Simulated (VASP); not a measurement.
# SiC (Moissanite 3C): energy above the lowest point, EXX+RPA against volume, fitted and tested on a withheld row

System: SiC (Moissanite 3C), 1 Si and 1 C in the cell, space group F-43m. From the study “RPA total energies of SiC (Moissanite 3C)”.

Method: exact exchange and RPA correlation on LDA orbitals, beside r2SCAN, beside HSE06; plane waves and PAW (VASP 6.6.1). LDA puts the volume 2.9 % below EXX+RPA, at roughly 1/44 of its cost. r2SCAN puts the volume 1.6 % below EXX+RPA, at roughly 1/21 of its cost. HSE06 puts the volume 2.0 % below EXX+RPA, at roughly 1/3 of its cost. Exact exchange and correlation are taken on one coarse mesh and aren't self-consistent; the correlation energy is extrapolated in the response cutoff by the program, which at the first volume adds -559 meV an atom to the value at the highest cutoff and varies with the volume; a small fit error says nothing about that part. NBANDS follows the largest plane-wave count of any k point, which rises in steps with the volume.

Computed values, one withheld:

```csv
volume (Å³/atom),"energy above the lowest point, EXX+RPA (meV/atom)"
9.5183,70.27
9.9321,?
10.242,3.11
10.553,0.00
10.967,14.43
```

Q: What energy above the lowest point, EXX+RPA should the row at volume = 9.9321 Å³/atom hold? Fit a suitable law to the other rows.

**Law.** Energy against volume follows the Birch–Murnaghan form, which is a polynomial in the Eulerian strain: second order (which fixes B′ at 4), a parabola in t = (V/10.242)^(−2/3) − 1. In symbols, E = c0 + c1 t + c2 t², with energy above the lowest point, EXX+RPA in meV/atom.

**Fit.** Least squares on 4 rows gives c0 = 3.1728, c1 = 497.167 and c2 = 16833.9.

```csv
volume (Å³/atom),t,computed,fit,computed − fit
9.5183,0.050067,70.27,70.262,0.008
10.242,0,3.11,3.173,-0.063
10.553,-0.019745,0.00,-0.081,0.081
10.967,-0.044572,14.43,14.456,-0.026
```

The slope vanishes at t = -0.01477, so the minimum lies at V = 10.242 × (1 + t)^(−3/2) = 10.47 Å³/atom. There B = V d²E/dV² = (4/9)(1 + t)² (d²E/dt²) / V = 222 GPa.

**Prediction.** At volume = 9.9321 Å³/atom, t = 0.020695, so the law predicts 20.671 meV/atom. The computed value is 20.96 meV/atom, 0.289 above the prediction. The row lies between fitted rows, so this is an interpolation.

Measured cost of this study's runs, whether or not they are used above (VASP, LDA, SiC, 2 atoms, k-mesh 6×6×6, cutoff 460 eV), all on 4 MPI ranks of Intel Xeon Platinum 8375C at 2.90GHz (Ice Lake), shared host:

| run | bands | screening cutoff | runs | wall time |
| --- | --- | --- | --- | --- |
| SCF | – | – | 10 | 2.6 to 4.4 s each |
| empty bands | – | – | 5 | 4.8 to 9 s each |
| ALGO = ACFDT | 444 | 160 eV | 1 | 2 min |
| ALGO = ACFDT | 456 | 160 eV | 1 | 2.1 min |
| ALGO = ACFDT | 468 | 160 eV | 1 | 2.2 min |
| ALGO = ACFDT | 488 | 160 eV | 1 | 2.6 min |
| ALGO = ACFDT | 528 | 160 eV | 1 | 3 min |

Each time is that of one step. Some steps read the files of earlier runs, which need not all be listed here.

[Lines on the potential files, build, host, timing and source positions are cut from VASP's logs without a mark.]

[Logs are printed without paths, hosts, clocks, repeated set-up lines and the standing remarks that a program may print on its own settings, such as how far it seeks lower states.]

[Hosts, paths, dates, database ids (printed as entryN), source tags and the programs' standing remarks are cut or masked in the printed files.]

[Pressures printed for these runs are not shown converged in the cutoff: they can be off by several GPa and have the wrong sign.]
